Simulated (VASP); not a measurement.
# Cu3Sb (Pm-3m) in VASP: notebook

Cu3Sb is run at these levels: r2SCAN; tasks: single point.

All numbers are computed with VASP 6.6.1; they aren't measurements. Logs are shortened: lines on timing, memory, paths and dates and some standing lists are left out, and cuts for length are marked.

## (1) The cell of the first run

The structure is cubic, space group Pm-3m (No. 221). Conventional cell: a = 3.785 Å, b = 3.785 Å, c = 3.785 Å, α = 90.00°, β = 90.00°, γ = 90.00°. Within 3.5 Å of Cu (site symmetry 4/mmm) lie 8 Cu at 2.68 Å and 4 Sb at 2.68 Å. Within 3.5 Å of Sb (site symmetry m-3m) lie 12 Cu at 2.68 Å.

## (2) Single point, r2SCAN (13.56 Å³/atom)

Input file POSCAR:

```
Cu3Sb
1.0
    3.7854266627      0.0000000000      0.0000000000
    0.0000000000      3.7854266627      0.0000000000
    0.0000000000      0.0000000000      3.7854266627
Cu Sb
3 1
Direct
    0.5000000000      0.5000000000      0.0000000000
    0.5000000000      0.0000000000      0.5000000000
    0.0000000000      0.5000000000      0.5000000000
    0.0000000000      0.0000000000      0.0000000000
```

Input file INCAR.step1:

```
PREC     = Accurate       # precision mode
ENCUT    = 520            # plane-wave cutoff, eV
ISMEAR   = 0              # smearing method
SIGMA    = 0.1            # smearing width, eV
LREAL    = F              # projectors in reciprocal space
LASPH    = T              # aspherical terms in the spheres
NELM     = 60             # most SCF steps
NBANDS   = 27             # bands
GGA      = PE             # functional
ALGO     = Normal         # electronic algorithm
EDIFF    = 1E-4           # SCF threshold, eV
LWAVE    = T              # write WAVECAR
LCHARG   = F              # write CHGCAR
```

Input file INCAR.step2:

```
PREC     = Accurate       # precision mode
ENCUT    = 520            # plane-wave cutoff, eV
EDIFF    = 1E-6           # SCF threshold, eV
ISMEAR   = 0              # smearing method
SIGMA    = 0.1            # smearing width, eV
LREAL    = F              # projectors in reciprocal space
LASPH    = T              # aspherical terms in the spheres
NELM     = 60             # most SCF steps
ALGO     = Normal         # electronic algorithm
ISIF     = 2              # what is computed and relaxed
LWAVE    = F              # write WAVECAR
LCHARG   = F              # write CHGCAR
METAGGA  = R2SCAN         # meta-GGA
LMIXTAU  = T            
NBANDS   = 27             # bands
ISTART   = 1
```

Input file KPOINTS:

```
regular mesh
0
Gamma
  12 12 12
```

Potentials or basis: VASP PAW PBE potentials, release 64 (Cu, Sb).

On the command line:

```
> cat potpaw_PBE.64/Cu/POTCAR potpaw_PBE.64/Sb/POTCAR > POTCAR
> cp INCAR.step1 INCAR
> mpirun -np 1 vasp_std > vasp.out
> cp INCAR.step2 INCAR
> mpirun -np 1 vasp_std > vasp.out
```

OUTCAR:

```text
PREC = Accurate
   ENCUT = 520
   EDIFF = 1E-6
   ISMEAR = 0
   LREAL = F
   LASPH = T
   NELM = 60
   ISIF = 2
   METAGGA = R2SCAN
   ISTART = 1

 ion  position               nearest neighbor table
   1  0.500  0.500  0.000-   2 2.68   3 2.68   4 2.68   2 2.68   3 2.68   2 2.68   4 2.68   2 2.68
                             3 2.68   4 2.68   3 2.68   4 2.68
   2  0.500  0.000  0.500-   1 2.68   3 2.68   4 2.68   1 2.68   4 2.68   1 2.68   3 2.68   1 2.68
                             3 2.68   4 2.68   4 2.68   3 2.68
   3  0.000  0.500  0.500-   1 2.68   2 2.68   4 2.68   1 2.68   4 2.68   2 2.68   4 2.68   4 2.68
                             1 2.68   2 2.68   1 2.68   2 2.68
   4  0.000  0.000  0.000-   1 2.68   2 2.68   3 2.68   2 2.68   3 2.68   1 2.68   3 2.68   3 2.68
                             1 2.68   2 2.68   2 2.68   1 2.68

  LATTYP: Found a simple cubic cell.
 ALAT       =     3.7854266627

  Lattice vectors:

 A1 = (   3.7854266627,   0.0000000000,   0.0000000000)
 A2 = (   0.0000000000,   3.7854266627,   0.0000000000)
 A3 = (   0.0000000000,   0.0000000000,   3.7854266627)

Analysis of symmetry for initial positions (statically):
=====================================================================
 Subroutine PRICEL returns:
 Original cell was already a primitive cell.

 Routine SETGRP: Setting up the symmetry group for a
 simple cubic supercell.

 Subroutine GETGRP returns: Found 48 space group operations
 (whereof 48 operations were pure point group operations)
 out of a pool of 48 trial point group operations.

The static configuration has the point symmetry O_h .

Analysis of symmetry for dynamics (positions and initial velocities):
=====================================================================
 Subroutine PRICEL returns:
 Original cell was already a primitive cell.

 Routine SETGRP: Setting up the symmetry group for a
 simple cubic supercell.

 Subroutine GETGRP returns: Found 48 space group operations
 (whereof 48 operations were pure point group operations)
 out of a pool of 48 trial point group operations.

The dynamic configuration has the point symmetry O_h .

 Subroutine INISYM returns: Found 48 space group operations
 (whereof 48 operations are pure point group operations),
 and found     1 'primitive' translations

----------------------------------------------------------------------------------------

                                     Primitive cell

  volume of cell :      54.2431
[... 93 lines left out ...]
   EDIFF  = 0.1E-05   stopping-criterion for ELM
   LREAL  =      F    real-space projection
   EDIFFG = 0.1E-04   stopping-criterion for IOM
   NSW    =      0    number of steps for IOM
   IBRION =     -1    ionic relax: 0-MD 1-quasi-New 2-CG
   NFREE  =      0    steps in history (QN), initial steepest desc. (CG)
   ISIF   =      2    stress and relaxation
   ISYM   =      2    0-nonsym 1-usesym 2-fastsym
   POTIM  = 0.5000    time-step for ionic-motion
   TEBEG  =    0.0;   TEEND  =   0.0 temperature during run
   PSTRESS=    0.0 pullay stress
   NELECT =      38.0000    total number of electrons
   NUPDOWN=      -1.0000    fix difference up-down
   EMIN   =  10.00;   EMAX   =-10.00  energy-range for DOS
   EFERMI =   0.00;   METHOD = LEGACY
   ISMEAR =     0;   SIGMA  =   0.10  broadening in eV -4-tet -1-fermi 0-gaus
   EFERMI_NEDOS =   21; number of points for ismear=-14 and -15
   IALGO  =     38    algorithm
   IMIX   =      4    mixing-type and parameters
     AMIX     =   0.40;   BMIX     =  1.00
     AMIX_MAG =   1.60;   BMIX_MAG =  1.00
  volume/ion in A,a.u.               =      13.56        91.51
  Fermi-wavevector in a.u.,A,eV,Ry     =   1.453967  2.747599 28.762986  2.114020
  Thomas-Fermi vector in A             =   2.571172
   LORBIT       =      0    0 simple, 1 ext, 2 COOP (PROOUT), +10 PAW based schemes
   METAGGA = R2SCAN    functional components
   LHFCALC =     F    Hartree Fock is set to
   AEXX    =    0.0000 exact exchange contribution
   IVDW    =     0    specifies the selected vdW correction
   LEPSILON=     F    determine dielectric tensor
   LRPA    =     F    only Hartree local field effects (RPA)
 non-spin polarized calculation
 Gauss-broadening in eV      SIGMA  =   0.10
  energy-cutoff  :      520.00
  volume of cell :       54.24
 maximum number of plane-waves:      1492
   NGX = 15   NGY = 15   NGZ = 15

 number of electron      37.9999955 magnetization

 Free energy of the ion-electron system (eV)
  ---------------------------------------------------
  ext. energy  EPLUGINS =         0.00000000
  ---------------------------------------------------
  free energy    TOTEN  =       -57.66897542 eV

  energy without entropy =      -57.66031326  energy(sigma->0) =      -57.66464434

 E-fermi :  10.0925     XC(G=0): -13.3434

 val. band max:       10.0839815558   @ k =   0.4167   0.3333   0.1667
 cond. band min:      10.0974477569   @ k =   0.4167   0.2500   0.0000
 fundamental gap:      0.0134662011
 Fermi energy:        10.0924809142

 k-point     1 :       0.0000    0.0000    0.0000
  band No.  band energies     occupation
      1      -3.7378      2.00000
      2       4.3909      2.00000
      3       5.0969      2.00000
      4       5.0969      2.00000
      5       5.4106      2.00000
      6       5.4106      2.00000
[... 709 lines left out ...]
     26      19.5853      0.00000
     27      20.0539      0.00000

 [... further k-points ...]

------------------------ aborting loop because EDIFF is reached ----------------------------------------

  FORCE on cell =-STRESS in cart. coord.  units (eV):
  Direction    XX          YY          ZZ          XY          YZ          ZX
  --------------------------------------------------------------------------------------
  -------------------------------------------------------------------------------------
  Total        3.0159798      3.0159798      3.0159798     -0.0000000      0.0000000      0.0000000
  in kB       89.0829317     89.0829317     89.0829317     -0.0000000      0.0000000      0.0000000
  external PRESSURE =      89.0829317 kB  Pullay stress =       0.0000000 kB

 VOLUME and BASIS-vectors are now :
 -----------------------------------------------------------------------------
  energy-cutoff  :      520.00
  volume of cell :       54.24
      direct lattice vectors                 reciprocal lattice vectors
     3.785426663  0.000000000  0.000000000     0.264171014  0.000000000  0.000000000
     0.000000000  3.785426663  0.000000000     0.000000000  0.264171014  0.000000000
     0.000000000  0.000000000  3.785426663     0.000000000  0.000000000  0.264171014

 POSITION                                       TOTAL-FORCE (eV/Angst)
 -----------------------------------------------------------------------------------
      1.89271      1.89271      0.00000         0.000000      0.000000      0.000000
      1.89271      0.00000      1.89271         0.000000      0.000000      0.000000
      0.00000      1.89271      1.89271         0.000000      0.000000      0.000000
      0.00000      0.00000      0.00000         0.000000      0.000000      0.000000
 -----------------------------------------------------------------------------------
    total drift:                                0.000000      0.000000      0.000000

  FREE ENERGIE OF THE ION-ELECTRON SYSTEM (eV)
  ---------------------------------------------------
  free  energy   TOTEN  =       -57.6689754159 eV

  energy  without entropy=      -57.6603132616  energy(sigma->0) =      -57.66464434
```

It took 2.7 min on 1 thread of Intel Xeon 6975P-C (Granite Rapids), shared host; peak memory 0.23 GiB.

What came out:

```
Free energy            : -57.6690 eV
Pressure               : 8.9 GPa
Band gap on the k mesh : zero (bands 19 and 20 overlap by 2.92 eV)
```

Caveat: the cell stands under pressure; the PAW data sets were made with another functional, which shifts forces and pressure a little; spin-orbit coupling is left out, which moves the levels of the heavy elements.

## (3) Single point, r2SCAN (14.86 Å³/atom)

This run uses another cell than the first one, of 14.86 Å³/atom.

Input file POSCAR:

```
Cu3Sb
1.0
    3.9025753206      0.0000000000      0.0000000000
    0.0000000000      3.9025753206      0.0000000000
    0.0000000000      0.0000000000      3.9025753206
Cu Sb
3 1
Direct
    0.5000000000      0.5000000000      0.0000000000
    0.5000000000      0.0000000000      0.5000000000
    0.0000000000      0.5000000000      0.5000000000
    0.0000000000      0.0000000000      0.0000000000
```

Input file INCAR.step1:

```
SYSTEM = Cu3Sb
PREC     = Accurate       ! precision mode
ENCUT    = 520            ! plane-wave cutoff, eV
ISMEAR   = 0              ! smearing method
SIGMA    = 0.1            ! smearing width, eV
LREAL    = .FALSE.        ! projectors in reciprocal space
LASPH    = .TRUE.         ! aspherical terms in the spheres
NELM     = 100            ! most SCF steps
NBANDS   = 27             ! bands
GGA      = PE             ! functional
ALGO     = Normal         ! electronic algorithm
EDIFF    = 1E-4           ! SCF threshold, eV
LWAVE    = .TRUE.         ! write WAVECAR
LCHARG   = .FALSE.        ! write CHGCAR
```

Input file INCAR.step2:

```
SYSTEM = Cu3Sb
PREC     = Accurate       ! precision mode
ENCUT    = 520            ! plane-wave cutoff, eV
EDIFF    = 1E-6           ! SCF threshold, eV
ISMEAR   = 0              ! smearing method
SIGMA    = 0.1            ! smearing width, eV
LREAL    = .FALSE.        ! projectors in reciprocal space
LASPH    = .TRUE.         ! aspherical terms in the spheres
NELM     = 100            ! most SCF steps
ALGO     = Normal         ! electronic algorithm
ISIF     = 2              ! what is computed and relaxed
LWAVE    = .FALSE.        ! write WAVECAR
LCHARG   = .FALSE.        ! write CHGCAR
METAGGA  = R2SCAN         ! meta-GGA
LMIXTAU  = .TRUE.       
NBANDS   = 27             ! bands
ISTART   = 1
```

Input file KPOINTS:

```
regular mesh
0
G
  12 12 12
  0 0 0
```

Potentials or basis: VASP PAW PBE potentials, release 64 (Cu, Sb).

On the command line:

```
> cat potpaw_PBE.64/Cu/POTCAR potpaw_PBE.64/Sb/POTCAR > POTCAR
> cp INCAR.step1 INCAR
> mpirun -np 1 vasp_std > vasp.out
> cp INCAR.step2 INCAR
> mpirun -np 1 vasp_std > vasp.out
```

Run time: 3.5 min. Hardware: 1 thread of Intel Xeon 6975P-C (Granite Rapids), shared host; peak memory 0.25 GiB.

Results (log left out):

| Property | Result |
| --- | --- |
| Free energy | -57.7482 eV |
| Pressure | -3.1 GPa |
| Band gap on the k mesh | zero (bands 19 and 20 overlap by 2.66 eV) |

Levels at points of the mesh, in eV from the Fermi level:
| k point | band 16 | band 17 | band 18 | band 19 | band 20 | band 21 | band 22 | band 23 |
| --- | --- | --- | --- | --- | --- | --- | --- | --- |
| (0.00, 0.00, 0.00) | -2.48 | -2.27 | -2.27 | -2.27 | 0.62 | 3.39 | 3.39 | 7.74 |
| (0.50, 0.00, 0.00) | -2.62 | -2.27 | 0.79 | 0.79 | 1.81 | 3.29 | 3.29 | 4.20 |
| (0.50, 0.50, 0.00) | -2.81 | -2.78 | -1.87 | -1.87 | 2.51 | 4.14 | 5.65 | 5.65 |
| (0.50, 0.50, 0.50) | -2.41 | -2.41 | -2.41 | -1.97 | -1.51 | 0.88 | 0.88 | 0.88 |

Caveat: the cell stands under tension; the PAW data sets were made with another functional, which shifts forces and pressure a little; spin-orbit coupling is left out, which moves the levels of the heavy elements.

## (4) Single point, r2SCAN (15.29 Å³/atom)

This run uses another cell than the first one, of 15.29 Å³/atom.

Input file POSCAR:

```
Cu3Sb
1.0
    3.9401023854      0.0000000000      0.0000000000
    0.0000000000      3.9401023854      0.0000000000
    0.0000000000      0.0000000000      3.9401023854
Cu Sb
3 1
Direct
    0.5000000000      0.5000000000      0.0000000000
    0.5000000000      0.0000000000      0.5000000000
    0.0000000000      0.5000000000      0.5000000000
    0.0000000000      0.0000000000      0.0000000000
```

Input file INCAR.step1:

```
SYSTEM = Cu3Sb
  PREC = Accurate
  ENCUT = 520
  ISMEAR = 0
  SIGMA = 0.1
  LREAL = .False.
  LASPH = .True.
  NELM = 100
  NBANDS = 27
  GGA = PE
  ALGO = Normal
  EDIFF = 1E-4
  LWAVE = .True.
  LCHARG = .False.
```

Input file INCAR.step2:

```
SYSTEM = Cu3Sb
  PREC = Accurate
  ENCUT = 520
  EDIFF = 1E-7
  ISMEAR = 0
  SIGMA = 0.1
  LREAL = .False.
  LASPH = .True.
  NELM = 100
  ALGO = Normal
  ISIF = 2
  LWAVE = .False.
  LCHARG = .True.
  METAGGA = R2SCAN
  LMIXTAU = .True.
  LELF = .True.
  LVHAR = .True.
  NBANDS = 27
  ISTART = 1
```

Input file KPOINTS:

```
Automatic mesh
0
Gamma
  12 12 12
  0 0 0
```

On the command line:

```
> cat potpaw_PBE.64/Cu/POTCAR potpaw_PBE.64/Sb/POTCAR > POTCAR
> cp INCAR.step1 INCAR
> mpirun -np 1 vasp_std > vasp.out
> cp INCAR.step2 INCAR
> mpirun -np 1 vasp_std > vasp.out
```

Wall time 4 min (1 thread of Intel Xeon 6975P-C (Granite Rapids), shared host); peak memory 0.25 GiB.

It converged, with:

| Quantity | Value |
| --- | --- |
| Free energy | -57.7012 eV |
| Pressure | -5.7 GPa |
| Band gap on the k mesh | zero (bands 19 and 20 overlap by 2.63 eV) |

Levels at points of the mesh, in eV from the Fermi level:
| k point | band 15 | band 16 | band 17 | band 18 | band 19 | band 20 | band 21 | band 22 | band 23 | band 24 |
| --- | --- | --- | --- | --- | --- | --- | --- | --- | --- | --- |
| (0.00, 0.00, 0.00) | -2.41 | -2.41 | -2.21 | -2.21 | -2.21 | 0.47 | 3.33 | 3.33 | 7.60 | 7.60 |
| (0.50, 0.00, 0.00) | -2.85 | -2.54 | -2.20 | 0.76 | 0.76 | 1.68 | 3.29 | 3.29 | 4.20 | 4.29 |
| (0.50, 0.50, 0.00) | -2.85 | -2.72 | -2.70 | -1.82 | -1.82 | 2.41 | 4.07 | 5.61 | 5.61 | 6.32 |
| (0.50, 0.50, 0.50) | -2.86 | -2.34 | -2.34 | -2.34 | -1.97 | -1.38 | 0.85 | 0.85 | 0.85 | 13.51 |

Caveat: the cell stands under tension; the PAW data sets were made with another functional, which shifts forces and pressure a little; spin-orbit coupling is left out, which moves the levels of the heavy elements.

## (5) The runs side by side

```tsv
cell	gap on the mesh (eV)	pressure (GPa)
a = 3.785 Å, 4 atoms	none	8.9
a = 3.903 Å, 4 atoms	none	-3.1
a = 3.940 Å, 4 atoms	none	-5.7
```

Alike in all rows: task single point; level r2SCAN; potentials or basis VASP PAW PBE potentials, release 64 (Cu, Sb); no spin polarisation; k mesh 12 × 12 × 12; cutoff (eV) 520; smearing gaussian 0.1 eV.

Caveats: the PAW data sets were made with another functional, which shifts forces and pressure a little; spin-orbit coupling is left out, which moves the levels of the heavy elements; the cell stands under tension (at least some runs); the cell stands under pressure (at least some runs).

Absolute energies hang on the potentials; compare differences alone.
